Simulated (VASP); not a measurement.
# Ta3Sb (Pm-3n) in VASP: notebook, part 2 of 2

VASP 6.6.1. The steps go on from the part before.

## (4) Single point, r2SCAN

This run uses another cell than the first one, of 17.76 Å³/atom.

POSCAR

```
Ta3Sb
1.0
    5.2177777253      0.0000000000      0.0000000000
    0.0000000000      5.2177777253      0.0000000000
    0.0000000000      0.0000000000      5.2177777253
Ta Sb
6 2
Direct
    0.2500000000      0.0000000000      0.5000000000
    0.5000000000      0.7500000000      0.0000000000
    0.7500000000      0.0000000000      0.5000000000
    0.5000000000      0.2500000000      0.0000000000
    0.0000000000      0.5000000000      0.7500000000
    0.0000000000      0.5000000000      0.2500000000
    0.0000000000      0.0000000000      0.0000000000
    0.5000000000      0.5000000000      0.5000000000
```

INCAR.step1

```
PREC = Accurate ; ENCUT = 520
ISMEAR = -1 ; SIGMA = 0.1
LREAL = F ; LASPH = T
NELM = 80 ; NBANDS = 48
GGA = PE ; ALGO = Normal
EDIFF = 1E-4 ; LWAVE = T
LCHARG = F
```

INCAR.step2

```
PREC = Accurate ; ENCUT = 520
EDIFF = 1E-7 ; ISMEAR = -1
SIGMA = 0.1 ; LREAL = F
LASPH = T ; NELM = 80
ALGO = Normal ; ISIF = 2
LWAVE = F ; LCHARG = T
METAGGA = R2SCAN ; LMIXTAU = T
LELF = T ; LVHAR = T
NBANDS = 48 ; ISTART = 1
```

KPOINTS

```
Automatic mesh
0
Gamma
  5 5 5
```

Potentials or basis: VASP PAW PBE potentials, release 64 (Ta_pv, Sb).

On the command line:

```sh
cat potpaw_PBE.64/Ta_pv/POTCAR potpaw_PBE.64/Sb/POTCAR > POTCAR
cp INCAR.step1 INCAR
mpirun -np 1 vasp_std > vasp.out
cp INCAR.step2 INCAR
mpirun -np 1 vasp_std > vasp.out
```

OUTCAR:

```text
PREC = Accurate
   ENCUT = 520
   EDIFF = 1E-7
   ISMEAR = -1
   LREAL = F
   LASPH = T
   NELM = 80
   ISIF = 2
   METAGGA = R2SCAN
   ISTART = 1

 ion  position               nearest neighbor table
   1  0.250  0.000  0.500-   3 2.61   3 2.61   8 2.92   7 2.92   8 2.92   7 2.92   4 3.20   2 3.20
                             4 3.20   2 3.20   5 3.20   6 3.20   6 3.20   5 3.20
   2  0.500  0.750  0.000-   4 2.61   4 2.61   8 2.92   8 2.92   7 2.92   7 2.92   3 3.20   3 3.20
                             1 3.20   1 3.20   6 3.20   5 3.20   6 3.20   5 3.20
   3  0.750  0.000  0.500-   1 2.61   1 2.61   8 2.92   7 2.92   8 2.92   7 2.92   4 3.20   2 3.20
                             4 3.20   2 3.20   5 3.20   6 3.20   6 3.20   5 3.20
   4  0.500  0.250  0.000-   2 2.61   2 2.61   8 2.92   8 2.92   7 2.92   7 2.92   3 3.20   1 3.20
                             3 3.20   1 3.20   6 3.20   5 3.20   6 3.20   5 3.20
   5  0.000  0.500  0.750-   6 2.61   6 2.61   8 2.92   7 2.92   7 2.92   8 2.92   3 3.20   4 3.20
                             1 3.20   3 3.20   1 3.20   2 3.20   4 3.20   2 3.20
   6  0.000  0.500  0.250-   5 2.61   5 2.61   8 2.92   7 2.92   7 2.92   8 2.92   3 3.20   4 3.20
                             1 3.20   3 3.20   1 3.20   2 3.20   4 3.20   2 3.20
   7  0.000  0.000  0.000-   1 2.92   2 2.92   3 2.92   4 2.92   5 2.92   6 2.92   1 2.92   3 2.92
[... 198 lines left out ...]
      4     -27.4659      2.00000
      5     -27.4659      2.00000
      6     -27.4659      2.00000
[... 499 lines left out ...]
     47      11.4509      0.00000
     48      11.6409      0.00000

------------------------ aborting loop because EDIFF is reached ----------------------------------------

  FORCE on cell =-STRESS in cart. coord.  units (eV):
  Direction    XX          YY          ZZ          XY          YZ          ZX
  --------------------------------------------------------------------------------------
  -------------------------------------------------------------------------------------
  Total        6.4250933      6.4250933      6.4250933     -0.0000000     -0.0000000      0.0000000
  in kB       72.4658346     72.4658346     72.4658346     -0.0000000     -0.0000000      0.0000000
  external PRESSURE =      72.4658346 kB  Pullay stress =       0.0000000 kB

 VOLUME and BASIS-vectors are now :
 -----------------------------------------------------------------------------
  energy-cutoff  :      520.00
  volume of cell :      142.06
      direct lattice vectors                 reciprocal lattice vectors
     5.217777725  0.000000000  0.000000000     0.191652472  0.000000000  0.000000000
     0.000000000  5.217777725  0.000000000     0.000000000  0.191652472  0.000000000
     0.000000000  0.000000000  5.217777725     0.000000000  0.000000000  0.191652472

 POSITION                                       TOTAL-FORCE (eV/Angst)
 -----------------------------------------------------------------------------------
      1.30444      0.00000      2.60889        -0.000000     -0.000000      0.000000
      2.60889      3.91333      0.00000         0.000000     -0.000000      0.000000
      3.91333      0.00000      2.60889         0.000000     -0.000000     -0.000000
      2.60889      1.30444      0.00000         0.000000      0.000000     -0.000000
      0.00000      2.60889      3.91333         0.000000      0.000000     -0.000000
      0.00000      2.60889      1.30444        -0.000000      0.000000      0.000000
      0.00000      0.00000      0.00000        -0.000000      0.000000      0.000000
      2.60889      2.60889      2.60889        -0.000000      0.000000      0.000000
 -----------------------------------------------------------------------------------
    total drift:                               -0.000000     -0.000000      0.000000

  FREE ENERGIE OF THE ION-ELECTRON SYSTEM (eV)
  ---------------------------------------------------
  free  energy   TOTEN  =      -344.0512835506 eV

  energy  without entropy=     -343.9508814578  energy(sigma->0) =     -344.00108250
```

It took 5.7 min on 1 thread of Oxide Virtual Turin-like, shared host; peak memory 0.24 GiB.

Results:

| Quantity | Value |
| --- | --- |
| Free energy | -344.0513 eV |
| Pressure | 7.2 GPa |
| Band gap on the k mesh | zero (bands 38 and 39 overlap by 0.06 eV) |

Levels at points of the mesh, in eV from the Fermi level:
```csv
k point,band 36,band 37,band 38,band 39,band 40,band 41
"(0.00, 0.00, 0.00)",-1.27,-0.38,-0.38,0.40,3.00,3.00
```

Caveat: the cell stands under pressure; the PAW data sets were made with another functional, which shifts forces and pressure a little; spin-orbit coupling is left out, which moves the levels of the heavy elements.

## (5) Single point, r2SCAN

This run uses another cell than the first one, of 18.24 Å³/atom.

POSCAR, as its differences from that of step 4:

```diff
@@ -2,5 +2,5 @@
 1.0
-    5.2177777253      0.0000000000      0.0000000000
-    0.0000000000      5.2177777253      0.0000000000
-    0.0000000000      0.0000000000      5.2177777253
+    5.2650000000      0.0000000000      0.0000000000
+    0.0000000000      5.2650000000      0.0000000000
+    0.0000000000      0.0000000000      5.2650000000
 Ta Sb
```

INCAR.step1

```
ALGO     = Normal         # electronic algorithm
EDIFF    = 1E-4           # SCF threshold, eV
ENCUT    = 520            # plane-wave cutoff, eV
GGA      = PE             # functional
ISMEAR   = -1             # smearing method
LASPH    = T              # aspherical terms in the spheres
LCHARG   = F              # write CHGCAR
LREAL    = F              # projectors in reciprocal space
LWAVE    = T              # write WAVECAR
NBANDS   = 48             # bands
NELM     = 100            # most SCF steps
PREC     = Accurate       # precision mode
SIGMA    = 0.1            # smearing width, eV
```

INCAR.step2

```
ALGO     = Normal         # electronic algorithm
EDIFF    = 1E-6           # SCF threshold, eV
ENCUT    = 520            # plane-wave cutoff, eV
ISIF     = 2              # what is computed and relaxed
ISMEAR   = -1             # smearing method
ISTART   = 1            
LASPH    = T              # aspherical terms in the spheres
LCHARG   = T              # write CHGCAR
LELF     = T              # ELF
LMIXTAU  = T            
LREAL    = F              # projectors in reciprocal space
LVHAR    = T            
LWAVE    = F              # write WAVECAR
METAGGA  = R2SCAN         # meta-GGA
NBANDS   = 48             # bands
NELM     = 100            # most SCF steps
PREC     = Accurate       # precision mode
SIGMA    = 0.1            # smearing width, eV
```

KPOINTS

```
k-points
0
Gamma
  5 5 5
```

Potentials or basis: VASP PAW PBE potentials, release 64 (Ta_pv, Sb).

On the command line:

```sh
cat potpaw_PBE.64/Ta_pv/POTCAR potpaw_PBE.64/Sb/POTCAR > POTCAR
cp INCAR.step1 INCAR
mpirun -np 1 vasp_std > vasp.out
cp INCAR.step2 INCAR
mpirun -np 1 vasp_std > vasp.out
```

OUTCAR:

```text
EDIFF = 1E-6
   ENCUT = 520
   ISIF = 2
   ISMEAR = -1
   ISTART = 1
   LASPH = T
   LREAL = F
   METAGGA = R2SCAN
   NELM = 100
   PREC = Accurate

 ion  position               nearest neighbor table
   1  0.250  0.000  0.500-   3 2.63   3 2.63   8 2.94   7 2.94   8 2.94   7 2.94   4 3.22   2 3.22
                             4 3.22   5 3.22   5 3.22   6 3.22   6 3.22   2 3.22
   2  0.500  0.750  0.000-   4 2.63   4 2.63   8 2.94   8 2.94   7 2.94   7 2.94   1 3.22   1 3.22
                             3 3.22   5 3.22   6 3.22   5 3.22   6 3.22   3 3.22
   3  0.750  0.000  0.500-   1 2.63   1 2.63   8 2.94   7 2.94   8 2.94   7 2.94   4 3.22   2 3.22
                             4 3.22   5 3.22   5 3.22   6 3.22   6 3.22   2 3.22
[... 718 lines left out ...]
  external PRESSURE =      13.7573615 kB  Pullay stress =       0.0000000 kB

 VOLUME and BASIS-vectors are now :
 -----------------------------------------------------------------------------
  energy-cutoff  :      520.00
  volume of cell :      145.95
      direct lattice vectors                 reciprocal lattice vectors
     5.265000000  0.000000000  0.000000000     0.189933523  0.000000000  0.000000000
     0.000000000  5.265000000  0.000000000     0.000000000  0.189933523  0.000000000
     0.000000000  0.000000000  5.265000000     0.000000000  0.000000000  0.189933523

 POSITION                                       TOTAL-FORCE (eV/Angst)
 -----------------------------------------------------------------------------------
      1.31625      0.00000      2.63250        -0.000000     -0.000000     -0.000000
      2.63250      3.94875      0.00000        -0.000000     -0.000000      0.000000
      3.94875      0.00000      2.63250         0.000000     -0.000000      0.000000
      2.63250      1.31625      0.00000        -0.000000      0.000000      0.000000
      0.00000      2.63250      3.94875         0.000000     -0.000000     -0.000000
      0.00000      2.63250      1.31625         0.000000      0.000000      0.000000
      0.00000      0.00000      0.00000        -0.000000      0.000000     -0.000000
      2.63250      2.63250      2.63250        -0.000000      0.000000     -0.000000
 -----------------------------------------------------------------------------------
    total drift:                               -0.000000     -0.000000      0.000000

  FREE ENERGIE OF THE ION-ELECTRON SYSTEM (eV)
  ---------------------------------------------------
  free  energy   TOTEN  =      -344.1550045383 eV

  energy  without entropy=     -344.0525190057  energy(sigma->0) =     -344.10376177
```

OUTCAR.step1:

```text
EDIFF = 1E-4
   ENCUT = 520
   GGA = PE
   ISMEAR = -1
   LASPH = T
[... 746 lines left out ...]
      0.00000      2.63250      3.94875        -0.000000     -0.000000      0.000000
      0.00000      2.63250      1.31625         0.000000     -0.000000      0.000000
      0.00000      0.00000      0.00000         0.000000     -0.000000      0.000000
      2.63250      2.63250      2.63250         0.000000     -0.000000      0.000000
 -----------------------------------------------------------------------------------
    total drift:                               -0.000000     -0.000000      0.000000

  FREE ENERGIE OF THE ION-ELECTRON SYSTEM (eV)
  ---------------------------------------------------
  free  energy   TOTEN  =       -79.9063998983 eV

  energy  without entropy=      -79.7909195219  energy(sigma->0) =      -79.84865971
```

OSZICAR.step1:

```text
N       E                     dE             d eps       ncg     rms          rms(c)
DAV:   1     0.765963935359E+03    0.76596E+03   -0.39756E+04   960   0.157E+03
DAV:   2    -0.421598276681E+02   -0.80812E+03   -0.78833E+03  1072   0.466E+02
DAV:   3    -0.815438613167E+02   -0.39384E+02   -0.37847E+02  1200   0.898E+01
DAV:   4    -0.826077585982E+02   -0.10639E+01   -0.10538E+01  1200   0.144E+01
DAV:   5    -0.826344129950E+02   -0.26654E-01   -0.26630E-01  1248   0.229E+00    0.342E+01
DAV:   6    -0.805730584221E+02    0.20614E+01   -0.25229E+00  1136   0.888E+00    0.171E+01
DAV:   7    -0.799170181970E+02    0.65604E+00   -0.19067E+00  1144   0.744E+00    0.132E+00
DAV:   8    -0.799065869504E+02    0.10431E-01   -0.86169E-02  1160   0.135E+00    0.526E-01
DAV:   9    -0.799063691392E+02    0.21781E-03   -0.42498E-03  1200   0.291E-01    0.216E-01
DAV:  10    -0.799063998983E+02   -0.30759E-04   -0.30918E-04   952   0.948E-02
   1 F= -.79906400E+02 E0= -.79848660E+02  d E =-.115480E+00
```

Wall time 6.4 min (1 thread of Oxide Virtual Turin-like, shared host); peak memory 0.24 GiB.

What came out:

* Free energy: -344.1550 eV
* Pressure: 1.4 GPa
* Band gap on the k mesh: zero (bands 38 and 39 overlap by 0.03 eV)

Caveat: the PAW data sets were made with another functional, which shifts forces and pressure a little; spin-orbit coupling is left out, which moves the levels of the heavy elements.

## (6) Summary

```csv
cell,gap on the mesh (eV),pressure (GPa)
"a = 5.121 Å, 8 atoms",none,21.7
"a = 5.170 Å, 8 atoms",none,14.0
"a = 5.218 Å, 8 atoms",none,7.2
"a = 5.265 Å, 8 atoms",none,1.4
```

Alike in all rows: task single point; level r2SCAN; potentials or basis VASP PAW PBE potentials, release 64 (Ta_pv, Sb); no spin polarisation; k mesh 5 × 5 × 5; cutoff (eV) 520; smearing fermi-dirac 0.1 eV.

Caveats: the PAW data sets were made with another functional, which shifts forces and pressure a little; spin-orbit coupling is left out, which moves the levels of the heavy elements; the cell stands under pressure (at least some runs).

Absolute energies hang on the potentials; compare differences alone.
